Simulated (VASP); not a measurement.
# YSi: how cutoff and mesh change the relaxed cell

Aim: test the relaxed volume of YSi against cutoff and mesh. The starting structure is a computed structure from the Materials Project.

Program: VASP 6.6.1. Level of theory: Kohn-Sham DFT with plane waves and PAW; PBEsol. Results are calculated unless marked as measured.

### 1. The structure

It takes space group Cmcm (No. 63, orthorhombic). Conventional cell: a = 4.287 Å, b = 10.568 Å, c = 3.834 Å, α = 90.00°, β = 90.00°, γ = 90.00°. Nearest to Y lie 7 Si at 2.96 to 3.13 Å. Nearest to Si lie 2 Si at 2.49 Å and 7 Y at 2.96 to 3.13 Å. Farther neighbours are not listed.

As a file:

```xyz
4
Lattice="2.1433 -5.2838 0.0000 2.1433 5.2838 0.0000 0.0000 0.0000 3.8337" Properties=species:S:1:pos:R:3 pbc="T T T"
Y     2.1433   -3.7977    0.9584
Y     2.1433    3.7977    2.8752
Si    2.1433   -0.7981    0.9584
Si    2.1433    0.7981    2.8752
```

### 2. Reference relaxation

This run starts from the cell of an earlier relaxation, which isn't shown; the restart sets up the plane waves anew.

The input, INCAR:

```
SYSTEM = YSi
PREC = Accurate
ENCUT = 450
EDIFF = 1E-06
NELM = 100
ISMEAR = 1
SIGMA = 0.15
LREAL = .FALSE.
ALGO = Normal
GGA = PS
NBANDS = 21
LORBIT = 11
LWAVE = .FALSE.
LCHARG = .FALSE.
KPAR = 4
IBRION = 2
NSW = 50
ISIF = 3
EDIFFG = -0.01
```

The input, POSCAR:

```
YSi
1.0
    2.1173813600     -5.2273912393      0.0000000000
    2.1173813600      5.2273912393      0.0000000000
    0.0000000000      0.0000000000      3.8047538019
Y Si
2 2
Direct
    0.8593717291      0.1406282709      0.2500000000
    0.1406282709      0.8593717291      0.7500000000
    0.5761533186      0.4238466814      0.2500000000
    0.4238466814      0.5761533186      0.7500000000
```

The input, KPOINTS:

```
Automatic mesh
0
Gamma
10 10 10
0 0 0
```

PAW data sets: Y_sv and Si (PBE family, release 64).

On the command line:

```
> mpirun -np 4 vasp_std
```

Output:

```text
[banner, memory and clock lines left out]
running    4 mpi-ranks, on    1 nodes
 distrk:  each k-point on    1 cores,    4 groups
 distr:  one band on    1 cores,    1 groups

 POSCAR found type information on POSCAR Y Si
 POSCAR found :  2 types and       4 ions
|                                                                             |
|               ----> ADVICE to this user running VASP <----                  |
|                                                                             |
|     You enforced a specific xc type in the INCAR file but a different       |
|     [... a line on the potential file left out ...]
|     I HOPE YOU KNOW WHAT YOU ARE DOING!                                     |
|                                                                             |

 LDA part: xc-table for (Slater+PW92), standard interpolation
 POSCAR, INCAR and KPOINTS ok, starting setup
 FFT: planning ... GRIDC
 FFT: planning ... GRID_SOFT
 FFT: planning ... GRID
 WAVECAR not read
 entering main loop
       N       E                     dE             d eps       ncg     rms          rms(c)
DAV:   1     0.112002869516E+03    0.11200E+03   -0.13337E+04  7820   0.120E+03
DAV:   2    -0.203178612592E+02   -0.13232E+03   -0.12708E+03  9205   0.272E+02
DAV:   3    -0.298120955093E+02   -0.94942E+01   -0.93763E+01 13657   0.479E+01
DAV:   4    -0.301848298657E+02   -0.37273E+00   -0.37167E+00 10129   0.948E+00
DAV:   5    -0.301956180515E+02   -0.10788E-01   -0.10786E-01 11812   0.148E+00    0.425E+01
DAV:   6    -0.289706567954E+02    0.12250E+01   -0.28574E+00  9028   0.759E+00    0.292E+01
DAV:   7    -0.289156897103E+02    0.54967E-01   -0.22153E+00 11719   0.686E+00    0.521E+00
DAV:   8    -0.288523183304E+02    0.63371E-01   -0.58294E-01  8913   0.350E+00    0.140E+00
DAV:   9    -0.288512579543E+02    0.10604E-02   -0.26043E-02 11145   0.930E-01    0.330E-01
DAV:  10    -0.288511168376E+02    0.14112E-03   -0.15456E-03 10919   0.280E-01    0.814E-02
DAV:  11    -0.288511048084E+02    0.12029E-04   -0.82979E-05 11419   0.514E-02    0.500E-02
DAV:  12    -0.288511024000E+02    0.24083E-05   -0.15227E-05  9953   0.227E-02    0.228E-02
DAV:  13    -0.288511027108E+02   -0.31075E-06   -0.30205E-06  8040   0.109E-02
   1 F= -.28851103E+02 E0= -.28852290E+02  d E =-.288511E+02
 curvature:   0.00 expect dE= 0.000E+00 dE for cont linesearch  0.000E+00
 trial: gam= 0.00000 g(F)=  0.166E-04 g(S)=  0.148E-04 ort = 0.000E+00 (trialstep = 0.100E+01)
 search vector abs. value=  0.313E-04
 reached required accuracy - stopping structural energy minimisation
```

Wall time 2.5 min (4 MPI ranks of AMD EPYC 7R43, shared host); peak memory 1.4 GiB; 9.8 min of CPU time.

The logs omit lines about the potential files and the build; timing stands in the text.

From OUTCAR (step 2):

```text
ion  position               nearest neighbor table
   1  0.859  0.141  0.250-   4 2.93   4 2.93   4 2.93   4 2.93   3 2.96   3 3.10   3 3.10   2 3.50
                             2 3.50   2 3.65   2 3.65   2 3.65   2 3.65
   2  0.141  0.859  0.750-   3 2.93   3 2.93   3 2.93   3 2.93   4 2.96   4 3.10   4 3.10   1 3.50
                             1 3.50   1 3.65   1 3.65   1 3.65   1 3.65
   3  0.576  0.424  0.250-   4 2.48   4 2.48   2 2.93   2 2.93   2 2.93   2 2.93   1 2.96   1 3.10
                             1 3.10
   4  0.424  0.576  0.750-   3 2.48   3 2.48   1 2.93   1 2.93   1 2.93   1 2.93   2 2.96   2 3.10
                             2 3.10

  LATTYP: Found a base centered orthorhombic cell.
 ALAT       =     4.2347627200
 B/A-ratio  =     2.4688000650
 C/A-ratio  =     0.8984573761

 Subroutine GETGRP returns: Found  8 space group operations
 (whereof  4 operations were pure point group operations)

The static configuration has the point symmetry C_2h.
 The point group associated with its full space group is D_2h.

 Found    186 irreducible k-points:

   k-points           NKPTS =    186   k-points in BZ     NKDIM =    186   number of bands    NBANDS=     21

   dimension x,y,z NGX =    40 NGY =   40 NGZ =   28
   dimension x,y,z NGXF=    80 NGYF=   80 NGZF=   56

   ENCUT  =  450.0 eV  33.07 Ry    5.75 a.u.   9.76  9.76  6.58*2*pi/ulx,y,z

   NELECT =      30.0000    total number of electrons

 k-points in reciprocal lattice and weights: Automatic mesh
   0.00000000  0.00000000  0.00000000       0.001
   0.10000000  0.00000000  0.00000000       0.004
   0.20000000  0.00000000  0.00000000       0.004
   0.30000000  0.00000000  0.00000000       0.004
   0.40000000  0.00000000  0.00000000       0.004
   0.50000000  0.00000000  0.00000000       0.002
   0.10000000  0.10000000  0.00000000       0.002
   0.20000000  0.10000000  0.00000000       0.004
   0.30000000  0.10000000  0.00000000       0.004
[...]
-0.40000000  0.40000000  0.50000000       0.002
   0.50000000  0.50000000  0.50000000       0.001

 average (electrostatic) potential at core
       1 -34.2423       2 -34.2423       3 -83.1542       4 -83.1542

 E-fermi :   5.6106

 k-point     1 :       0.0000    0.0000    0.0000
  band No.  band energies     occupation
    ...
     10      -0.3774      2.00000
     11       2.8324      2.00000
     12       3.3019      2.00000
     13       4.0042      2.00000
     14       4.3012      2.00000
     15       5.8545     -0.04373
     16       6.4358     -0.00000
     17       7.4089     -0.00000
     18       8.2513     -0.00000
     19       8.2626     -0.00000
    ...

 k-point     2 :       0.1000    0.0000    0.0000
  band No.  band energies     occupation
    ...
     10      -0.3180      2.00000
     11       2.3524      2.00000
     12       3.6898      2.00000
     13       3.9417      2.00000
     14       4.3235      2.00000
     15       5.9812     -0.00263
     16       6.2090     -0.00000
     17       7.1139     -0.00000
     18       7.6470     -0.00000
     19       8.6519      0.00000
    ...

 k-point     3 :       0.2000    0.0000    0.0000
  band No.  band energies     occupation
    ...
     10      -0.1614      2.00000
     11       1.8134      2.00000
     12       3.7651      2.00000
     13       3.9216      2.00000
     14       4.2058      2.00000
     15       5.8945     -0.02227
     16       6.5505     -0.00000
     17       6.7768     -0.00000
     18       7.1790     -0.00000
     19       7.9920     -0.00000
    ...

  Total        0.0040054      0.0139453     -0.0318274      0.0000000     -0.0000000      0.0000000
  in kB        0.0761936      0.2652755     -0.6054407      0.0000000     -0.0000000      0.0000000
  external PRESSURE =      -0.0879906 kB  Pullay stress =       0.0000000 kB

  energy-cutoff  :      450.00
  volume of cell :       84.22
      direct lattice vectors                 reciprocal lattice vectors
     2.117381360 -5.227391239  0.000000000     0.236140739 -0.095650005  0.000000000
     2.117381360  5.227391239  0.000000000     0.236140739  0.095650005  0.000000000
     0.000000000  0.000000000  3.804753802     0.000000000  0.000000000  0.262829095

 POSITION                                       TOTAL-FORCE (eV/Angst)
 -----------------------------------------------------------------------------------
      2.11738     -3.75715      0.95119         0.000000     -0.009647      0.000000
      2.11738      3.75715      2.85357         0.000000      0.009647     -0.000000
      2.11738     -0.79617      0.95119         0.000000     -0.008882     -0.000000
      2.11738      0.79617      2.85357         0.000000      0.008882     -0.000000
 -----------------------------------------------------------------------------------
    total drift:                                0.000000     -0.000000      0.000000

  FREE ENERGIE OF THE ION-ELECTRON SYSTEM (eV)
  ---------------------------------------------------
  free  energy   TOTEN  =       -28.8511027108 eV

  energy  without entropy=      -28.8546658851  energy(sigma->0) =      -28.85229044

 reached required accuracy - stopping structural energy minimisation

 total charge
# of ion       s       p       d       f       tot
--------------------------------------------------
    1        2.188   6.385   1.096   0.029   9.698
    2        2.188   6.385   1.096   0.029   9.698
    3        0.763   0.911   0.000   0.000   1.674
    4        0.763   0.911   0.000   0.000   1.674
--------------------------------------------------
tot          5.903  14.592   2.192   0.058  22.745

[... 3 further parts left out ...]
```

CONTCAR:

```
YSi
   1.00000000000000
     2.1173813600000000   -5.2273912393000002    0.0000000000000000
     2.1173813600000000    5.2273912393000002    0.0000000000000000
     0.0000000000000000    0.0000000000000000    3.8047538019000000
  Y               Si
     2     2
Direct
     0.8593717290999976    0.1406282709000024    0.2500000000000000
     0.1406282709000024    0.8593717290999976    0.7500000000000000
     0.5761533185999994    0.4238466814000006    0.2500000000000000
     0.4238466814000006    0.5761533185999994    0.7500000000000000
```

The PAW data sets were made with PBE, which is usual practice but a small mismatch for other functionals. The run keeps the 8 symmetry operations of its start, so it cannot find a distortion of lower symmetry.

The reference relaxation ends at 21.056 Å³ an atom.

### 3. Relaxation with a cutoff of 250 eV

Against step 2 the input has ENCUT = 250. This run starts from the cell of an earlier relaxation, which isn't shown; the restart sets up the plane waves anew.

Changes to INCAR since step 2:

```diff
@@ -2,3 +2,3 @@
 PREC = Accurate
-ENCUT = 450
+ENCUT = 250
 EDIFF = 1E-06
```

The input, POSCAR:

```
YSi
1.0
    2.1152920546     -5.2234952235      0.0000000000
    2.1152920546      5.2234952235      0.0000000000
    0.0000000000      0.0000000000      3.8011391658
Y Si
2 2
Direct
    0.8593958720      0.1406041280      0.2500000000
    0.1406041280      0.8593958720      0.7500000000
    0.5762619671      0.4237380329      0.2500000000
    0.4237380329      0.5762619671      0.7500000000
```

KPOINTS is that of step 2.

On the command line:

```
> mpirun -np 4 vasp_std
```

Output:

```text
[banner, memory and clock lines left out]
running    4 mpi-ranks, on    1 nodes
[...]
[... a notice as in an earlier step ...]

 LDA part: xc-table for (Slater+PW92), standard interpolation
 POSCAR, INCAR and KPOINTS ok, starting setup
[...]
entering main loop
       N       E                     dE             d eps       ncg     rms          rms(c)
DAV:   1     0.790901720742E+02    0.79090E+02   -0.96822E+03  8012   0.790E+02
DAV:   2    -0.220741671571E+02   -0.10116E+03   -0.97097E+02  9633   0.207E+02
DAV:   3    -0.299116247917E+02   -0.78375E+01   -0.77667E+01 13417   0.388E+01
DAV:   4    -0.301705233270E+02   -0.25890E+00   -0.25814E+00 10204   0.706E+00
[...]
DAV:  11    -0.288302533974E+02    0.16082E-04   -0.96868E-05 11858   0.481E-02    0.536E-02
DAV:  12    -0.288302518785E+02    0.15189E-05   -0.15880E-05  9936   0.224E-02    0.183E-02
DAV:  13    -0.288302520537E+02   -0.17525E-06   -0.25266E-06  8025   0.902E-03
   1 F= -.28830252E+02 E0= -.28831430E+02  d E =-.288303E+02
[...]
DAV:   2    -0.288303214623E+02    0.14878E-03   -0.76164E-04  9742   0.164E-01    0.646E-02
DAV:   3    -0.288302427622E+02    0.78700E-04   -0.38440E-04 13498   0.971E-02    0.487E-02
DAV:   4    -0.288302497653E+02   -0.70031E-05   -0.35742E-05 11987   0.254E-02    0.471E-02
DAV:   5    -0.288302584953E+02   -0.87300E-05   -0.12275E-05 12424   0.115E-02    0.125E-02
DAV:   6    -0.288302589337E+02   -0.43833E-06   -0.10896E-06  5790   0.759E-03
   2 F= -.28830259E+02 E0= -.28831433E+02  d E =-.687994E-05
 trial-energy change:   -0.000007  1 .order   -0.000004   -0.000055    0.000046
 step:   0.5436(harm=  0.5436)  dis= 0.00016  next Energy=   -28.830267 (dE=-0.150E-04)
[...]
N       E                     dE             d eps       ncg     rms          rms(c)
DAV:   1    -0.288303120263E+02   -0.53531E-04   -0.11483E-03  9297   0.222E-01    0.684E-02
DAV:   2    -0.288302845566E+02    0.27470E-04   -0.16356E-04  9781   0.739E-02    0.312E-02
DAV:   3    -0.288302675740E+02    0.16983E-04   -0.73873E-05 13564   0.437E-02    0.225E-02
DAV:   4    -0.288302683282E+02   -0.75422E-06   -0.78045E-06 11119   0.119E-02
   3 F= -.28830268E+02 E0= -.28831445E+02  d E =-.162745E-04
[...]
reached required accuracy - stopping structural energy minimisation
```

Elapsed: 69 s, on 4 MPI ranks; peak memory 0.83 GiB.

Parts of OUTCAR (step 3):

```text
  Total       -0.0013871     -0.0119458     -0.0103645      0.0000000      0.0000000      0.0000000
  in kB       -0.0264765     -0.2280114     -0.1978284      0.0000000      0.0000000      0.0000000
  external PRESSURE =      -0.1507721 kB  Pullay stress =       0.0000000 kB

 POSITION                                       TOTAL-FORCE (eV/Angst)
 -----------------------------------------------------------------------------------
      2.11492     -3.75372      0.95005         0.000000     -0.004205      0.000000
      2.11492      3.75372      2.85014         0.000000      0.004205     -0.000000
      2.11492     -0.79664      0.95005         0.000000     -0.004887      0.000000
      2.11492      0.79664      2.85014         0.000000      0.004887     -0.000000
 -----------------------------------------------------------------------------------
    total drift:                               -0.000000     -0.000000     -0.000000

  FREE ENERGIE OF THE ION-ELECTRON SYSTEM (eV)
  ---------------------------------------------------
  free  energy   TOTEN  =       -28.8302683282 eV

  energy  without entropy=      -28.8337969919  energy(sigma->0) =      -28.83144455

[... 2 parts as in an earlier step ...]

[... 2 further parts left out ...]
[key lines of the parts left out:]
E-fermi :   5.6379
```

With a cutoff of 250 eV the cell ends at 20.985 Å³ an atom, -0.34 % from the reference.

### 4. Relaxation with a 5×5×5 mesh

Against step 2 the input has a 5×5×5 mesh.

Changes to INCAR since step 3:

```diff
@@ -2,3 +2,3 @@
 PREC = Accurate
-ENCUT = 250
+ENCUT = 450
 EDIFF = 1E-06
```

The input, POSCAR:

```
YSi
1.0
    2.1432990152     -5.2837738283      0.0000000000
    2.1432990152      5.2837738283      0.0000000000
    0.0000000000      0.0000000000      3.8336549400
Y Si
2 2
Direct
    0.8593721800      0.1406278200      0.2500000000
    0.1406278200      0.8593721800      0.7500000000
    0.5755238800      0.4244761200      0.2500000000
    0.4244761200      0.5755238800      0.7500000000
```

The input, KPOINTS:

```
Automatic mesh
0
Gamma
5 5 5
0 0 0
```

On the command line:

```
> mpirun -np 4 vasp_std
```

Output:

```text
[... set-up lines as in an earlier step ...]
 entering main loop
       N       E                     dE             d eps       ncg     rms          rms(c)
DAV:   1     0.109923140999E+03    0.10992E+03   -0.13241E+04  1134   0.120E+03
DAV:   2    -0.200527307914E+02   -0.12998E+03   -0.12512E+03  1331   0.269E+02
DAV:   3    -0.298247454605E+02   -0.97720E+01   -0.96329E+01  2007   0.478E+01
DAV:   4    -0.302084612671E+02   -0.38372E+00   -0.38224E+00  1448   0.965E+00
[...]
DAV:  11    -0.287992374655E+02    0.26790E-04   -0.16234E-04  1395   0.770E-02    0.376E-02
DAV:  12    -0.287992356426E+02    0.18229E-05   -0.16745E-05  1590   0.246E-02    0.417E-02
DAV:  13    -0.287992355033E+02    0.13933E-06   -0.47979E-06  1171   0.113E-02
   1 F= -.28799236E+02 E0= -.28797219E+02  d E =-.287992E+02
[... from here on, the cycles between the ionic steps are left out ...]
   2 F= -.28810275E+02 E0= -.28808417E+02  d E =-.110395E-01
   3 F= -.28823581E+02 E0= -.28821679E+02  d E =-.243453E-01
   4 F= -.28824817E+02 E0= -.28823172E+02  d E =-.123612E-02
   5 F= -.28824912E+02 E0= -.28823360E+02  d E =-.133067E-02
   6 F= -.28824911E+02 E0= -.28823367E+02  d E =-.133026E-02
   7 F= -.28824966E+02 E0= -.28823429E+02  d E =-.550382E-04
 trial-energy change:   -0.000055  1 .order   -0.000056   -0.000112   -0.000001
 step:   0.9935(harm=  0.9935)  dis= 0.00069  next Energy=   -28.824967 (dE=-0.560E-04)
 reached required accuracy - stopping structural energy minimisation
```

It took 78 s on 4 MPI ranks; peak memory 0.87 GiB.

From OUTCAR (step 4):

```text
  Total        0.0045419     -0.0101716     -0.0150428      0.0000000      0.0000000      0.0000000
  in kB        0.0862942     -0.1932568     -0.2858073      0.0000000      0.0000000      0.0000000
  external PRESSURE =      -0.1309233 kB  Pullay stress =       0.0000000 kB

 POSITION                                       TOTAL-FORCE (eV/Angst)
 -----------------------------------------------------------------------------------
      2.10877     -3.75731      0.95725         0.000000     -0.004777      0.000000
      2.10877      3.75731      2.87174         0.000000      0.004777     -0.000000
      2.10877     -0.79354      0.95725         0.000000     -0.002384      0.000000
      2.10877      0.79354      2.87174         0.000000      0.002384     -0.000000
 -----------------------------------------------------------------------------------
    total drift:                                0.000000      0.000000     -0.000000

  FREE ENERGIE OF THE ION-ELECTRON SYSTEM (eV)
  ---------------------------------------------------
  free  energy   TOTEN  =       -28.8249661479 eV

  energy  without entropy=      -28.8203538231  energy(sigma->0) =      -28.82342871

[... 1 part as in an earlier step ...]

[... 3 further parts left out ...]
[key lines of the parts left out:]
E-fermi :   5.4913
```

With a 5×5×5 mesh the cell ends at 21.082 Å³ an atom, +0.12 % from the reference, a by -0.4 %, b by -0.1 % and c by +0.6 %.

(Continued in part 2 of 2.)

[Lines on the potential files, build, host, timing and source positions are cut from VASP's logs without a mark.]

[Logs are printed without paths, hosts, clocks, repeated set-up lines and the standing remarks that a program may print on its own settings, such as how far it seeks lower states.]

[Hosts, paths, dates, database ids (printed as entryN), source tags and the programs' standing remarks are cut or masked in the printed files.]
